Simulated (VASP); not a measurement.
The system is In2Au3.

```xyz
5
Lattice="4.6202 0.0000 0.0000 -2.3101 4.0012 0.0000 0.0000 0.0000 5.7462" Properties=species:S:1:pos:R:3 pbc="T T T"
In    2.3101    1.3337    1.8484
In    0.0000    2.6675    3.8978
Au    2.3101    1.3337    4.6346
Au    0.0000    2.6675    1.1116
Au    0.0000    0.0000    0.0000
```

The cell comes from a database or a generator and needn't be the stable form of this composition.

```yaml
Program: VASP 6.6.1
Task: relaxation of cell and atoms
Functional: PBE
Potentials_or_basis: VASP PAW PBE potentials, release 64 (In_d, Au)
Cutoff: 600 eV
k_mesh: 6 × 6 × 4
Occupations: gaussian, width 0.1 eV
Spin: no spin polarisation
```

At the start: pressure 3.2 GPa; volume 21.25 Å³/atom.

Question: How do energy, volume and symmetry change on relaxing?

Answer: Over 7 steps the energy falls by 11.1 meV/atom and the volume is 22.02 Å³/atom (+3.6 %); space group P-3m1 (No. 164, to 0.05 Å).

The path:
```tsv
step	energy change (eV)	largest force (eV/Å)	pressure (GPa)	volume (Å³)
1	0.0000	0.0531	3.19	106.23
2	-0.0300	0.1396	-1.91	112.86
3	-0.0438	0.0918	-0.26	110.35
4	-0.0515	0.0811	-0.16	110.24
5	-0.0549	0.0683	0.01	110.09
6	-0.0550	0.0723	0.00	110.10
7	-0.0557	0.0196	0.02	110.09
```

Final structure:
```
In Au
1.0
     4.72566    0.00000    0.00000
    -2.36283    4.09254    0.00000
     0.00000    0.00000    5.69245
In Au
2 3
Direct
  0.66667 0.33333 0.31946
  0.33333 0.66667 0.68054
  0.66667 0.33333 0.80864
  0.33333 0.66667 0.19136
  0.00000 0.00000 0.00000
```

Cost: the PBE cell relaxation behind this (5 atoms in its input) took 6.2 min of wall time on one MPI rank of AMD EPYC 9R45 (Zen 5). Launch command: `mpirun -np 1 vasp_std > vasp.out`. The host was shared with other jobs.
